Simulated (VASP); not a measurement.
# Sr3SbN (Pm-3m) in VASP: further runs

Runs on Sr3SbN. Level: r2SCAN+D3(BJ). Tasks: single point.

Program: VASP 6.6.1. These are calculated values, not measurements. Logs are shortened: lines on timing, memory, paths and dates and some standing lists are left out, and cuts for length are marked.

## 1. The cell of the first run

It takes space group Pm-3m (No. 221, cubic). The conventional cell has a = 5.330 Å, b = 5.330 Å, c = 5.330 Å, α = 90.00°, β = 90.00°, γ = 90.00°. Sr (site symmetry 4/mmm) has 2 N at 2.66 Å within 3.5 Å. Sb (site symmetry m-3m) has 12 Sr at 3.77 Å and 8 N at 4.62 Å within 4.9 Å. Within 3.5 Å of N (site symmetry m-3m) lie 6 Sr at 2.66 Å.

## 2. Single point, r2SCAN+D3(BJ)

The input, POSCAR:

```
Sr3SbN
1.0
    5.3299591163      0.0000000000      0.0000000000
    0.0000000000      5.3299591163      0.0000000000
    0.0000000000      0.0000000000      5.3299591163
Sr Sb N
3 1 1
Direct
    0.0000000000      0.5000000000      0.5000000000
    0.5000000000      0.5000000000      0.0000000000
    0.5000000000      0.0000000000      0.5000000000
    0.0000000000      0.0000000000      0.0000000000
    0.5000000000      0.5000000000      0.5000000000
```

The input, INCAR.step1:

```
PREC = Accurate
ENCUT = 520
ISMEAR = -1
SIGMA = 0.1
LREAL = F
LASPH = T
NELM = 60
NBANDS = 28
GGA = PE
ALGO = Normal
EDIFF = 1E-4
LWAVE = T
LCHARG = F
```

The input, INCAR.step2:

```
PREC = Accurate
ENCUT = 520
EDIFF = 1E-6
ISMEAR = -1
SIGMA = 0.1
LREAL = F
LASPH = T
NELM = 60
ALGO = Normal
ISIF = 2
LWAVE = F
LCHARG = T
METAGGA = R2SCAN
LMIXTAU = T
IVDW = 12
VDW_S6 = 1.0
VDW_S8 = 0.78981345
VDW_A1 = 0.49484001
VDW_A2 = 5.73083694
LELF = T
LVHAR = T
NBANDS = 28
ISTART = 1
```

The input, KPOINTS:

```
Automatic mesh
0
Gamma
  4 4 4
```

Potentials or basis: VASP PAW PBE potentials, release 64 (Sr_sv, Sb, N).

Started as:

```
cat potpaw_PBE.64/Sr_sv/POTCAR potpaw_PBE.64/Sb/POTCAR potpaw_PBE.64/N/POTCAR > POTCAR
cp INCAR.step1 INCAR
mpirun -np 1 vasp_std > vasp.out
cp INCAR.step2 INCAR
mpirun -np 1 vasp_std > vasp.out
```

OUTCAR:

```text
PREC = Accurate
   ENCUT = 520
   EDIFF = 1E-6
   ISMEAR = -1
   LREAL = F
   LASPH = T
   NELM = 60
   ISIF = 2
   METAGGA = R2SCAN
   IVDW = 12
   ISTART = 1
 IVDW          = 12

 ion  position               nearest neighbor table
   1  0.000  0.500  0.500-   5 2.66   5 2.66   4 3.77   2 3.77   2 3.77   4 3.77   3 3.77   4 3.77
                             4 3.77   2 3.77   3 3.77   3 3.77   2 3.77   3 3.77
   2  0.500  0.500  0.000-   5 2.66   5 2.66   4 3.77   1 3.77   1 3.77   3 3.77   3 3.77   3 3.77
                             4 3.77   3 3.77   1 3.77   4 3.77   1 3.77   4 3.77
   3  0.500  0.000  0.500-   5 2.66   5 2.66   4 3.77   1 3.77   2 3.77   4 3.77   1 3.77   2 3.77
                             2 3.77   2 3.77   1 3.77   4 3.77   4 3.77   1 3.77
   4  0.000  0.000  0.000-   1 3.77   2 3.77   3 3.77   1 3.77   3 3.77   1 3.77   2 3.77   1 3.77
                             2 3.77   3 3.77   3 3.77   2 3.77
   5  0.500  0.500  0.500-   1 2.66   2 2.66   3 2.66   2 2.66   3 2.66   1 2.66

  LATTYP: Found a simple cubic cell.
 ALAT       =     5.3299591163

  Lattice vectors:

 A1 = (   5.3299591163,   0.0000000000,   0.0000000000)
 A2 = (   0.0000000000,   5.3299591163,   0.0000000000)
 A3 = (   0.0000000000,   0.0000000000,   5.3299591163)

Analysis of symmetry for initial positions (statically):
=====================================================================
 Subroutine PRICEL returns:
 Original cell was already a primitive cell.

 Routine SETGRP: Setting up the symmetry group for a
 simple cubic supercell.

 Subroutine GETGRP returns: Found 48 space group operations
 (whereof 48 operations were pure point group operations)
 out of a pool of 48 trial point group operations.

The static configuration has the point symmetry O_h .

Analysis of symmetry for dynamics (positions and initial velocities):
=====================================================================
 Subroutine PRICEL returns:
 Original cell was already a primitive cell.

 Routine SETGRP: Setting up the symmetry group for a
 simple cubic supercell.

 Subroutine GETGRP returns: Found 48 space group operations
 (whereof 48 operations were pure point group operations)
 out of a pool of 48 trial point group operations.

The dynamic configuration has the point symmetry O_h .

 Subroutine INISYM returns: Found 48 space group operations
 (whereof 48 operations are pure point group operations),
 and found     1 'primitive' translations

[... 84 lines left out ...]
   NELM   =     60;   NELMIN=  2; NELMDL=  0     # of ELM steps
   EDIFF  = 0.1E-05   stopping-criterion for ELM
   LREAL  =      F    real-space projection
   EDIFFG = 0.1E-04   stopping-criterion for IOM
   NSW    =      0    number of steps for IOM
   IBRION =     -1    ionic relax: 0-MD 1-quasi-New 2-CG
   NFREE  =      0    steps in history (QN), initial steepest desc. (CG)
   ISIF   =      2    stress and relaxation
   ISYM   =      2    0-nonsym 1-usesym 2-fastsym
   POTIM  = 0.5000    time-step for ionic-motion
   TEBEG  =    0.0;   TEEND  =   0.0 temperature during run
   PSTRESS=    0.0 pullay stress
   NELECT =      40.0000    total number of electrons
   NUPDOWN=      -1.0000    fix difference up-down
   EMIN   =  10.00;   EMAX   =-10.00  energy-range for DOS
   EFERMI =   0.00;   METHOD = LEGACY
   ISMEAR =    -1;   SIGMA  =   0.10  broadening in eV -4-tet -1-fermi 0-gaus
   EFERMI_NEDOS =   21; number of points for ismear=-14 and -15
   IALGO  =     38    algorithm
   IMIX   =      4    mixing-type and parameters
     AMIX     =   0.40;   BMIX     =  1.00
     AMIX_MAG =   1.60;   BMIX_MAG =  1.00
  volume/ion in A,a.u.               =      30.28       204.36
  Fermi-wavevector in a.u.,A,eV,Ry     =   1.050439  1.985042 15.012977  1.103423
  Thomas-Fermi vector in A             =   2.185442
   LORBIT       =      0    0 simple, 1 ext, 2 COOP (PROOUT), +10 PAW based schemes
   METAGGA = R2SCAN    functional components
   LHFCALC =     F    Hartree Fock is set to
   AEXX    =    0.0000 exact exchange contribution
   IVDW    =    12    specifies the selected vdW correction
   LEPSILON=     F    determine dielectric tensor
   LRPA    =     F    only Hartree local field effects (RPA)
 non-spin polarized calculation
  energy-cutoff  :      520.00
  volume of cell :      151.42
 maximum number of plane-waves:      4094
 NGX is ok and might be reduce to    40
   NGX = 19   NGY = 19   NGZ = 19

 number of electron      39.9999998 magnetization

 Free energy of the ion-electron system (eV)
  ---------------------------------------------------
  ext. energy  EPLUGINS =         0.00000000
  ---------------------------------------------------
  free energy    TOTEN  =       -85.69159785 eV

  energy without entropy =      -85.68912622  energy(sigma->0) =      -85.69036204

 E-fermi :   3.4798     XC(G=0):  -9.2042

 val. band max:        3.1083871446   @ k =   0.0000   0.0000   0.0000
 cond. band min:       3.7992538514   @ k =   0.0000   0.0000   0.0000
 fundamental gap:      0.6908667068
 Fermi energy:         3.4797577338

 k-point     1 :       0.0000    0.0000    0.0000
  band No.  band energies     occupation
      1     -33.4814      2.00000
      2     -33.4066      2.00000
      3     -33.4066      2.00000
      4     -15.1181      2.00000
      5     -15.1181      2.00000
      6     -15.1181      2.00000
[... 299 lines left out ...]
     27       6.9738      0.00000
     28       8.3314      0.00000

------------------------ aborting loop because EDIFF is reached ----------------------------------------

 Edisp (eV)   -0.66804

 E8    (eV) :    -0.2758

  FORCE on cell =-STRESS in cart. coord.  units (eV):
  Direction    XX          YY          ZZ          XY          YZ          ZX
  --------------------------------------------------------------------------------------
  -------------------------------------------------------------------------------------
  Total      -3.83471    -3.83471    -3.83471     0.00000     0.00000    -0.00000
  in kB     -40.57623   -40.57623   -40.57623     0.00000     0.00000    -0.00000
  external pressure =      -40.58 kB  Pullay stress =        0.00 kB

 VOLUME and BASIS-vectors are now :
 -----------------------------------------------------------------------------
  energy-cutoff  :      520.00
  volume of cell :      151.42
      direct lattice vectors                 reciprocal lattice vectors
     5.329959116  0.000000000  0.000000000     0.187618700  0.000000000  0.000000000
     0.000000000  5.329959116  0.000000000     0.000000000  0.187618700  0.000000000
     0.000000000  0.000000000  5.329959116     0.000000000  0.000000000  0.187618700

 POSITION                                       TOTAL-FORCE (eV/Angst)
 -----------------------------------------------------------------------------------
      0.00000      2.66498      2.66498         0.000000      0.000000      0.000000
      2.66498      2.66498      0.00000         0.000000      0.000000      0.000000
      2.66498      0.00000      2.66498         0.000000      0.000000      0.000000
      0.00000      0.00000      0.00000         0.000000      0.000000      0.000000
      2.66498      2.66498      2.66498         0.000000      0.000000      0.000000
 -----------------------------------------------------------------------------------
    total drift:                                0.000000     -0.000000     -0.000000

  FREE ENERGIE OF THE ION-ELECTRON SYSTEM (eV)
  ---------------------------------------------------
  free  energy   TOTEN  =       -86.3596364861 eV

  energy  without entropy=      -86.3571648582  energy(sigma->0) =      -86.35840067
```

OUTCAR.step1:

```text
PREC = Accurate
   ENCUT = 520
   ISMEAR = -1
   LREAL = F
   LASPH = T
[... 528 lines left out ...]
      2.66498      2.66498      0.00000         0.000000      0.000000      0.000000
      2.66498      0.00000      2.66498         0.000000      0.000000      0.000000
      0.00000      0.00000      0.00000         0.000000      0.000000      0.000000
      2.66498      2.66498      2.66498         0.000000      0.000000      0.000000
 -----------------------------------------------------------------------------------
    total drift:                                0.000000     -0.000000     -0.000000

  FREE ENERGIE OF THE ION-ELECTRON SYSTEM (eV)
  ---------------------------------------------------
  free  energy   TOTEN  =       -21.9070843885 eV

  energy  without entropy=      -21.8999100221  energy(sigma->0) =      -21.90349721
```

Wall time 2.3 min (1 thread of Intel Xeon 8481C, shared host); peak memory 0.28 GiB.

Results:

| Property | Result |
| --- | --- |
| Free energy | -86.3596 eV |
| Pressure | -4.1 GPa |
| Band gap on the k mesh | 0.69 eV |
| Dispersion energy per atom | -0.134 eV |

Caveat: the cell stands under tension; semilocal functionals underestimate gaps, and a narrow one can read as zero; the PAW data sets were made with another functional, which shifts forces and pressure a little; spin-orbit coupling is left out, which moves the levels of the heavy elements. A k mesh can miss the band edges.

## 3. Single point, r2SCAN+D3(BJ)

This run uses another cell than the first one, of 29.54 Å³/atom.

Changes to POSCAR since step 2:

```diff
@@ -2,5 +2,5 @@
 1.0
-    5.3299591163      0.0000000000      0.0000000000
-    0.0000000000      5.3299591163      0.0000000000
-    0.0000000000      0.0000000000      5.3299591163
+    5.2857250510      0.0000000000      0.0000000000
+    0.0000000000      5.2857250510      0.0000000000
+    0.0000000000      0.0000000000      5.2857250510
 Sr Sb N
```

The input, INCAR.step1:

```
SYSTEM = Sr3SbN
  PREC = Accurate
  ENCUT = 520
  ISMEAR = -1
  SIGMA = 0.1
  LREAL = .FALSE.
  LASPH = .TRUE.
  NELM = 60
  NBANDS = 28
  GGA = PE
  ALGO = Normal
  EDIFF = 1E-4
  LWAVE = .TRUE.
  LCHARG = .FALSE.
```

The input, INCAR.step2:

```
SYSTEM = Sr3SbN
  PREC = Accurate
  ENCUT = 520
  EDIFF = 1E-7
  ISMEAR = -1
  SIGMA = 0.1
  LREAL = .FALSE.
  LASPH = .TRUE.
  NELM = 60
  ALGO = Normal
  ISIF = 2
  LWAVE = .FALSE.
  LCHARG = .FALSE.
  METAGGA = R2SCAN
  LMIXTAU = .TRUE.
  IVDW = 12
  VDW_S6 = 1.0
  VDW_S8 = 0.78981345
  VDW_A1 = 0.49484001
  VDW_A2 = 5.73083694
  NBANDS = 28
  ISTART = 1
```

The input, KPOINTS:

```
regular mesh
0
G
  4 4 4
  0 0 0
```

Potentials or basis: VASP PAW PBE potentials, release 64 (Sr_sv, Sb, N).

Started as:

```
cat potpaw_PBE.64/Sr_sv/POTCAR potpaw_PBE.64/Sb/POTCAR potpaw_PBE.64/N/POTCAR > POTCAR
cp INCAR.step1 INCAR
mpirun -np 1 vasp_std > vasp.out
cp INCAR.step2 INCAR
mpirun -np 1 vasp_std > vasp.out
```

OUTCAR:

```text
SYSTEM = Sr3SbN
   PREC = Accurate
   ENCUT = 520
   EDIFF = 1E-7
   ISMEAR = -1
   LREAL = .FALSE.
   LASPH = .TRUE.
   NELM = 60
   ISIF = 2
   METAGGA = R2SCAN
   IVDW = 12
   ISTART = 1
 IVDW          = 12

 ion  position               nearest neighbor table
   1  0.000  0.500  0.500-   5 2.64   5 2.64   4 3.74   2 3.74   2 3.74   4 3.74   3 3.74   4 3.74
                             4 3.74   2 3.74   3 3.74   3 3.74   2 3.74   3 3.74
   2  0.500  0.500  0.000-   5 2.64   5 2.64   4 3.74   1 3.74   1 3.74   3 3.74   3 3.74   3 3.74
[... 506 lines left out ...]
  --------------------------------------------------------------------------------------
  -------------------------------------------------------------------------------------
  Total      -2.87254    -2.87254    -2.87254     0.00000    -0.00000     0.00000
  in kB     -31.16470   -31.16470   -31.16470     0.00000    -0.00000     0.00000
  external pressure =      -31.16 kB  Pullay stress =        0.00 kB

 VOLUME and BASIS-vectors are now :
 -----------------------------------------------------------------------------
  energy-cutoff  :      520.00
  volume of cell :      147.68
      direct lattice vectors                 reciprocal lattice vectors
     5.285725051  0.000000000  0.000000000     0.189188804  0.000000000  0.000000000
     0.000000000  5.285725051  0.000000000     0.000000000  0.189188804  0.000000000
     0.000000000  0.000000000  5.285725051     0.000000000  0.000000000  0.189188804

 POSITION                                       TOTAL-FORCE (eV/Angst)
 -----------------------------------------------------------------------------------
      0.00000      2.64286      2.64286         0.000000      0.000000      0.000000
      2.64286      2.64286      0.00000         0.000000      0.000000      0.000000
      2.64286      0.00000      2.64286         0.000000      0.000000      0.000000
      0.00000      0.00000      0.00000         0.000000      0.000000      0.000000
      2.64286      2.64286      2.64286         0.000000      0.000000      0.000000
 -----------------------------------------------------------------------------------
    total drift:                                0.000000     -0.000000     -0.000000

  FREE ENERGIE OF THE ION-ELECTRON SYSTEM (eV)
  ---------------------------------------------------
  free  energy   TOTEN  =       -86.4424069327 eV

  energy  without entropy=      -86.4395528748  energy(sigma->0) =      -86.44097990
```

OSZICAR.step1:

```text
N       E                     dE             d eps       ncg     rms          rms(c)
DAV:   1     0.250874688021E+03    0.25087E+03   -0.18719E+04   560   0.126E+03
DAV:   2    -0.329978904059E+01   -0.25417E+03   -0.24946E+03   700   0.286E+02
DAV:   3    -0.260548648443E+02   -0.22755E+02   -0.22630E+02   816   0.719E+01
DAV:   4    -0.271858869628E+02   -0.11310E+01   -0.11283E+01   844   0.158E+01
DAV:   5    -0.272325688925E+02   -0.46682E-01   -0.46677E-01   800   0.268E+00    0.257E+01
DAV:   6    -0.223167146045E+02    0.49159E+01   -0.35075E+01   660   0.180E+01    0.282E+01
DAV:   7    -0.221245999975E+02    0.19211E+00   -0.34557E+00   688   0.668E+00    0.171E+01
DAV:   8    -0.219644949500E+02    0.16011E+00   -0.90330E-01   640   0.451E+00    0.142E+00
DAV:   9    -0.219543946530E+02    0.10100E-01   -0.11332E-01   952   0.112E+00    0.856E-01
DAV:  10    -0.219575918729E+02   -0.31972E-02   -0.16941E-02   708   0.466E-01    0.322E-01
DAV:  11    -0.219569376746E+02    0.65420E-03   -0.96041E-03   672   0.294E-01    0.680E-02
DAV:  12    -0.219569614663E+02   -0.23792E-04   -0.75322E-04   600   0.975E-02
   1 F= -.21956961E+02 E0= -.21953039E+02  d E =-.784547E-02
```

Wall time 3.1 min (1 thread of Intel Xeon 8481C, shared host); peak memory 0.29 GiB.

Results:

* Free energy: -86.4424 eV
* Pressure: -3.1 GPa
* Band gap on the k mesh: 0.65 eV
* Dispersion energy per atom: -0.137 eV

Levels at points of the mesh, in eV from the valence-band top:
| k point | band 16 | band 17 | band 18 | band 19 | band 20 | band 21 | band 22 | band 23 | band 24 | band 25 |
| --- | --- | --- | --- | --- | --- | --- | --- | --- | --- | --- |
| (0.00, 0.00, 0.00) | -1.03 | -1.03 | 0.00 | 0.00 | 0.00 | 0.65 | 0.65 | 1.39 | 1.75 | 1.75 |
| (0.50, 0.00, 0.00) | -1.61 | -1.29 | -1.29 | -0.57 | -0.57 | 1.79 | 2.36 | 2.41 | 3.30 | 3.47 |
| (0.50, 0.50, 0.00) | -2.65 | -1.51 | -1.39 | -1.39 | -0.81 | 2.44 | 3.23 | 3.23 | 3.42 | 3.42 |
| (0.50, 0.50, 0.50) | -2.19 | -2.19 | -1.65 | -1.65 | -1.65 | 2.22 | 2.22 | 2.22 | 3.64 | 3.89 |

Caveat: the cell stands under tension; semilocal functionals underestimate gaps, and a narrow one can read as zero; the PAW data sets were made with another functional, which shifts forces and pressure a little; spin-orbit coupling is left out, which moves the levels of the heavy elements.

## 4. Single point, r2SCAN+D3(BJ)

This run uses another cell than the first one, of 28.04 Å³/atom.

Changes to POSCAR since step 3:

```diff
@@ -2,5 +2,5 @@
 1.0
-    5.2857250510      0.0000000000      0.0000000000
-    0.0000000000      5.2857250510      0.0000000000
-    0.0000000000      0.0000000000      5.2857250510
+    5.1949650000      0.0000000000      0.0000000000
+    0.0000000000      5.1949650000      0.0000000000
+    0.0000000000      0.0000000000      5.1949650000
 Sr Sb N
```

The input, INCAR.step1:

```
  ALGO = Normal
  EDIFF = 1E-4
  ENCUT = 520
  GGA = PE
  ISMEAR = -1
  LASPH = True
  LCHARG = False
  LREAL = False
  LWAVE = True
  NBANDS = 28
  NELM = 60
  PREC = Accurate
  SIGMA = 0.1
```

The input, INCAR.step2:

```
  ALGO = Normal
  EDIFF = 1E-7
  ENCUT = 520
  ISIF = 2
  ISMEAR = -1
  ISTART = 1
  IVDW = 12
  LASPH = True
  LCHARG = False
  LMIXTAU = True
  LREAL = False
  LWAVE = False
  METAGGA = R2SCAN
  NBANDS = 28
  NELM = 60
  PREC = Accurate
  SIGMA = 0.1
  VDW_A1 = 0.49484001
  VDW_A2 = 5.73083694
  VDW_S6 = 1.0
  VDW_S8 = 0.78981345
```

The input, KPOINTS:

```
k-points
0
Gamma
  4 4 4
```

Started as:

```
cat potpaw_PBE.64/Sr_sv/POTCAR potpaw_PBE.64/Sb/POTCAR potpaw_PBE.64/N/POTCAR > POTCAR
cp INCAR.step1 INCAR
mpirun -np 1 vasp_std > vasp.out
cp INCAR.step2 INCAR
mpirun -np 1 vasp_std > vasp.out
```

Wall time 1.9 min (1 thread of Intel Xeon 8481C, shared host); peak memory 0.29 GiB.

Results (log left out):

```yaml
Free_energy: -86.5362 eV
Pressure: -0.9 GPa
Band_gap_on_the_k_mesh: 0.55 eV
Dispersion_energy_per_atom: -0.145 eV
```

Levels at points of the mesh, in eV from the valence-band top:
```
           k point  band 16  band 17  band 18  band 19  band 20  band 21  band 22  band 23  band 24  band 25
(0.00, 0.00, 0.00)    -1.06    -1.06     0.00     0.00     0.00     0.55     0.55     1.63     1.67     1.67
(0.50, 0.00, 0.00)    -1.71    -1.39    -1.39    -0.57    -0.57     1.75     2.35     2.50     3.32     3.46
(0.50, 0.50, 0.00)    -2.76    -1.65    -1.53    -1.53    -0.85     2.54     3.28     3.28     3.43     3.43
(0.50, 0.50, 0.50)    -2.33    -2.33    -1.72    -1.72    -1.72     2.23     2.23     2.23     3.79     3.92
```

Caveat: semilocal functionals underestimate gaps, and a narrow one can read as zero; the PAW data sets were made with another functional, which shifts forces and pressure a little; spin-orbit coupling is left out, which moves the levels of the heavy elements. A k mesh can miss the band edges.

[end of part 1 of 2]
